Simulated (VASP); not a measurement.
# PNO (P3_2) in VASP: single point with LDA

Aim: the single point of PNO with LDA.

All numbers are computed with VASP 6.6.1; they aren't measurements. Logs are shortened: lines on timing, memory, paths and dates and some standing lists are left out, and cuts for length are marked.

**1. The cell of the first run**

It takes space group P3_2 (No. 145, trigonal). Conventional cell: a = 4.784 Å, b = 4.784 Å, c = 5.281 Å, α = 90.00°, β = 90.00°, γ = 120.00°. Within 2.1 Å of P (site symmetry 1) lie 2 N at 1.57 Å and 2 O at 1.60 to 1.62 Å. Within 2.1 Å of N (site symmetry 1) lie 2 P at 1.57 Å. O (site symmetry 1) has 2 P at 1.60 to 1.62 Å within 2.1 Å.

**2. Single point, LDA**

Contents of INCAR:

```
PREC = Accurate ; ENCUT = 520
EDIFF = 1E-6 ; ISMEAR = 0
SIGMA = 0.01 ; LREAL = F
LASPH = T ; NELM = 60
ALGO = Normal ; ISIF = 2
LWAVE = F ; LCHARG = T
LELF = T ; LVHAR = T
NBANDS = 34 ; LUSENCCL = F
```

Contents of KPOINTS:

```
regular mesh
0
Gamma
  3 3 2
```

Contents of POSCAR:

```
PNO
1.0
    4.7836115550      0.0000000000      0.0000000000
   -2.3918057775      4.1427291285      0.0000000000
    0.0000000000      0.0000000000      5.2812070000
P N O
3 3 3
Direct
    0.9859060000      0.4619160000      0.3281760000
    0.5380840000      0.5239900000      0.9948426667
    0.4760100000      0.0140940000      0.6615093333
    0.3883310000      0.2605820000      0.7821520000
    0.8722510000      0.6116690000      0.1154853333
    0.7394180000      0.1277490000      0.4488186667
    0.1464780000      0.7202870000      0.5563380000
    0.2797130000      0.4261910000      0.2230046667
    0.5738090000      0.8535220000      0.8896713333
```

Potentials or basis: VASP PAW LDA potentials, release 64 (P, N, O).

The run is started by

```bash
$ cat potpaw_LDA.64/P/POTCAR potpaw_LDA.64/N/POTCAR potpaw_LDA.64/O/POTCAR > POTCAR
$ mpirun -np 1 vasp_std > vasp.out
```

OUTCAR:

```text
PREC = Accurate
   ENCUT = 520
   EDIFF = 1E-6
   ISMEAR = 0
   LREAL = F
   LASPH = T
   NELM = 60
   ISIF = 2

 ion  position               nearest neighbor table
   1  0.986  0.462  0.328-   5 1.57   6 1.57   8 1.60   7 1.62   2 2.90   3 2.90
   2  0.538  0.524  0.995-   4 1.57   5 1.57   9 1.60   8 1.62   1 2.90   3 2.90
   3  0.476  0.014  0.662-   6 1.57   4 1.57   7 1.60   9 1.62   1 2.90   2 2.90
   4  0.388  0.261  0.782-   2 1.57   3 1.57
   5  0.872  0.612  0.115-   1 1.57   2 1.57
   6  0.739  0.128  0.449-   3 1.57   1 1.57
   7  0.146  0.720  0.556-   3 1.60   1 1.62
   8  0.280  0.426  0.223-   1 1.60   2 1.62
   9  0.574  0.854  0.890-   2 1.60   3 1.62

  LATTYP: Found a hexagonal cell.
 ALAT       =     4.7836115550
 C/A-ratio  =     1.1040208719

  Lattice vectors:

 A1 = (   4.7836115550,   0.0000000000,   0.0000000000)
 A2 = (  -2.3918057775,   4.1427291285,   0.0000000000)
 A3 = (   0.0000000000,   0.0000000000,   5.2812070000)

Analysis of symmetry for initial positions (statically):
=====================================================================
 Subroutine PRICEL returns:
 Original cell was already a primitive cell.

 Routine SETGRP: Setting up the symmetry group for a
 hexagonal supercell.

 Subroutine GETGRP returns: Found  3 space group operations
 (whereof  1 operations were pure point group operations)
 out of a pool of 24 trial point group operations.

The static configuration has the point symmetry C_1 .
 The point group associated with its full space group is C_3 .

Analysis of symmetry for dynamics (positions and initial velocities):
=====================================================================
 Subroutine PRICEL returns:
 Original cell was already a primitive cell.

 Routine SETGRP: Setting up the symmetry group for a
 hexagonal supercell.

 Subroutine GETGRP returns: Found  3 space group operations
 (whereof  1 operations were pure point group operations)
 out of a pool of 24 trial point group operations.

The dynamic configuration has the point symmetry C_1 .
 The point group associated with its full space group is C_3 .

 Subroutine INISYM returns: Found  3 space group operations
 (whereof  1 operations are pure point group operations),
 and found     1 'primitive' translations

[... 88 lines left out ...]
   NELM   =     60;   NELMIN=  2; NELMDL= -5     # of ELM steps
   EDIFF  = 0.1E-05   stopping-criterion for ELM
   LREAL  =      F    real-space projection
[... 7 lines left out ...]
   TEBEG  =    0.0;   TEEND  =   0.0 temperature during run
   PSTRESS=    0.0 pullay stress
   NELECT =      48.0000    total number of electrons
   NUPDOWN=      -1.0000    fix difference up-down
   EMIN   =  10.00;   EMAX   =-10.00  energy-range for DOS
   EFERMI =   0.00;   METHOD = LEGACY
   ISMEAR =     0;   SIGMA  =   0.01  broadening in eV -4-tet -1-fermi 0-gaus
   EFERMI_NEDOS =   21; number of points for ismear=-14 and -15
   IALGO  =     38    algorithm
   IMIX   =      4    mixing-type and parameters
     AMIX     =   0.40;   BMIX     =  1.00
     AMIX_MAG =   1.60;   BMIX_MAG =  1.00
  volume/ion in A,a.u.               =      11.63        78.47
  Fermi-wavevector in a.u.,A,eV,Ry     =   1.262496  2.385772 21.686276  1.593896
  Thomas-Fermi vector in A             =   2.395901
   LORBIT       =      0    0 simple, 1 ext, 2 COOP (PROOUT), +10 PAW based schemes
   GGA     = CA    functional components
   LHFCALC =     F    Hartree Fock is set to
   AEXX    =    0.0000 exact exchange contribution
   IVDW    =     0    specifies the selected vdW correction
   LEPSILON=     F    determine dielectric tensor
   LRPA    =     F    only Hartree local field effects (RPA)
 non-spin polarized calculation
 Gauss-broadening in eV      SIGMA  =   0.01
  energy-cutoff  :      520.00
  volume of cell :      104.66
 maximum number of plane-waves:      2845
 NGX is ok and might be reduce to    36
   NGX = 17   NGY = 17   NGZ = 19

 number of electron      48.0000003 magnetization

 Free energy of the ion-electron system (eV)
  ---------------------------------------------------
  ext. energy  EPLUGINS =         0.00000000
  ---------------------------------------------------
  free energy    TOTEN  =       -73.63895841 eV

  energy without entropy =      -73.63895841  energy(sigma->0) =      -73.63895841

 E-fermi :   3.1775     XC(G=0): -10.4073

 val. band max:        3.1142601231   @ k =   0.3333   0.3333   0.0000
 cond. band min:       8.3110874083   @ k =   0.0000   0.0000   0.0000
 fundamental gap:      5.1968272852
 Fermi energy:         3.1775400657

 k-point     1 :       0.0000    0.0000    0.0000
  band No.  band energies     occupation
      1     -18.7955      2.00000
      2     -17.1100      2.00000
      3     -17.1100      2.00000
      4     -12.9690      2.00000
      5     -12.3549      2.00000
      6     -12.3549      2.00000
[... 211 lines left out ...]
     33      12.6960      0.00000
     34      12.8618      0.00000

------------------------ aborting loop because EDIFF is reached ----------------------------------------

  FORCE on cell =-STRESS in cart. coord.  units (eV):
  Direction    XX          YY          ZZ          XY          YZ          ZX
  --------------------------------------------------------------------------------------
  -------------------------------------------------------------------------------------
  Total       -5.5464776     -5.5464776     -5.5181549      0.0000000      0.0000000      0.0000000
  in kB      -84.9087031    -84.9087031    -84.4751238      0.0000002      0.0000000      0.0000000
  external PRESSURE =     -84.7641767 kB  Pullay stress =       0.0000000 kB

 VOLUME and BASIS-vectors are now :
 -----------------------------------------------------------------------------
  energy-cutoff  :      520.00
  volume of cell :      104.66
      direct lattice vectors                 reciprocal lattice vectors
     4.783611555  0.000000000  0.000000000     0.209047074  0.120693385 -0.000000000
    -2.391805778  4.142729129  0.000000000     0.000000000  0.241386769  0.000000000
     0.000000000  0.000000000  5.281207000     0.000000000 -0.000000000  0.189350654

 POSITION                                       TOTAL-FORCE (eV/Angst)
 -----------------------------------------------------------------------------------
      3.61138      1.91359      1.73317         0.136524      0.043998      0.006097
      1.32070      2.17075      5.25397        -0.106365      0.096234      0.006097
      2.24334      0.05839      3.49357        -0.030158     -0.140232      0.006097
      1.23436      1.07952      4.13071         0.346015      0.063257      0.181035
      2.70952      2.53398      0.60990        -0.118226     -0.331286      0.181035
      3.23154      0.52923      2.37030        -0.227789      0.268030      0.181035
     -1.02209      2.98395      2.93814         0.279532      0.039495     -0.187132
      0.31867      1.76559      1.17773        -0.173970      0.222334     -0.187132
      0.70342      3.53591      4.69854        -0.105562     -0.261830     -0.187132
 -----------------------------------------------------------------------------------
    total drift:                               -0.000031      0.000003      0.000409

  FREE ENERGIE OF THE ION-ELECTRON SYSTEM (eV)
  ---------------------------------------------------
  free  energy   TOTEN  =       -73.6389584135 eV

  energy  without entropy=      -73.6389584135  energy(sigma->0) =      -73.63895841
```

OSZICAR:

```text
N       E                     dE             d eps       ncg     rms          rms(c)
DAV:   1     0.262513609317E+03    0.26251E+03   -0.25146E+04   408   0.131E+03
DAV:   2    -0.674868508983E+02   -0.33000E+03   -0.31814E+03   534   0.298E+02
DAV:   3    -0.841062918314E+02   -0.16619E+02   -0.16511E+02   528   0.704E+01
DAV:   4    -0.843018510948E+02   -0.19556E+00   -0.19518E+00   512   0.834E+00
DAV:   5    -0.843055963480E+02   -0.37453E-02   -0.37404E-02   504   0.112E+00    0.337E+01
DAV:   6    -0.738411691311E+02    0.10464E+02   -0.33842E+01   476   0.295E+01    0.166E+01
DAV:   7    -0.737328972434E+02    0.10827E+00   -0.22482E+00   520   0.732E+00    0.474E+00
DAV:   8    -0.736565744125E+02    0.76323E-01   -0.12063E-01   496   0.189E+00    0.206E+00
DAV:   9    -0.736386926556E+02    0.17882E-01   -0.18252E-02   520   0.978E-01    0.300E-01
DAV:  10    -0.736389560378E+02   -0.26338E-03   -0.28230E-03   512   0.294E-01    0.210E-01
DAV:  11    -0.736389388292E+02    0.17209E-04   -0.20855E-04   504   0.114E-01    0.968E-02
DAV:  12    -0.736389581778E+02   -0.19349E-04   -0.57907E-05   520   0.476E-02    0.143E-02
DAV:  13    -0.736389584135E+02   -0.23566E-06   -0.38486E-06   496   0.133E-02
   1 F= -.73638958E+02 E0= -.73638958E+02  d E =-.254980E-20
```

Wall time 23 s (1 × NVIDIA H100 80GB with 1 thread of Intel Xeon Platinum 8481C at 2.70GHz (Sapphire Rapids), shared host); peak memory 1.2 GiB.

Results:

```
Free energy            : -73.6390 eV
Pressure               : -8.5 GPa
Largest force          : 0.396 eV/Å
Band gap on the k mesh : 5.20 eV, indirect (least direct gap 5.38 eV)
```

Forces in eV/Å, atoms in the order of the input:
```
P    0.137  0.044  0.006
P   -0.106  0.096  0.006
P   -0.030 -0.140  0.006
N    0.346  0.063  0.181
N   -0.118 -0.331  0.181
N   -0.228  0.268  0.181
O    0.280  0.039 -0.187
O   -0.174  0.222 -0.187
O   -0.106 -0.262 -0.187
```

Caveat: the k points lie up to 0.59 Å⁻¹ apart. As with any semilocal functional, this LDA gap is likely too small.
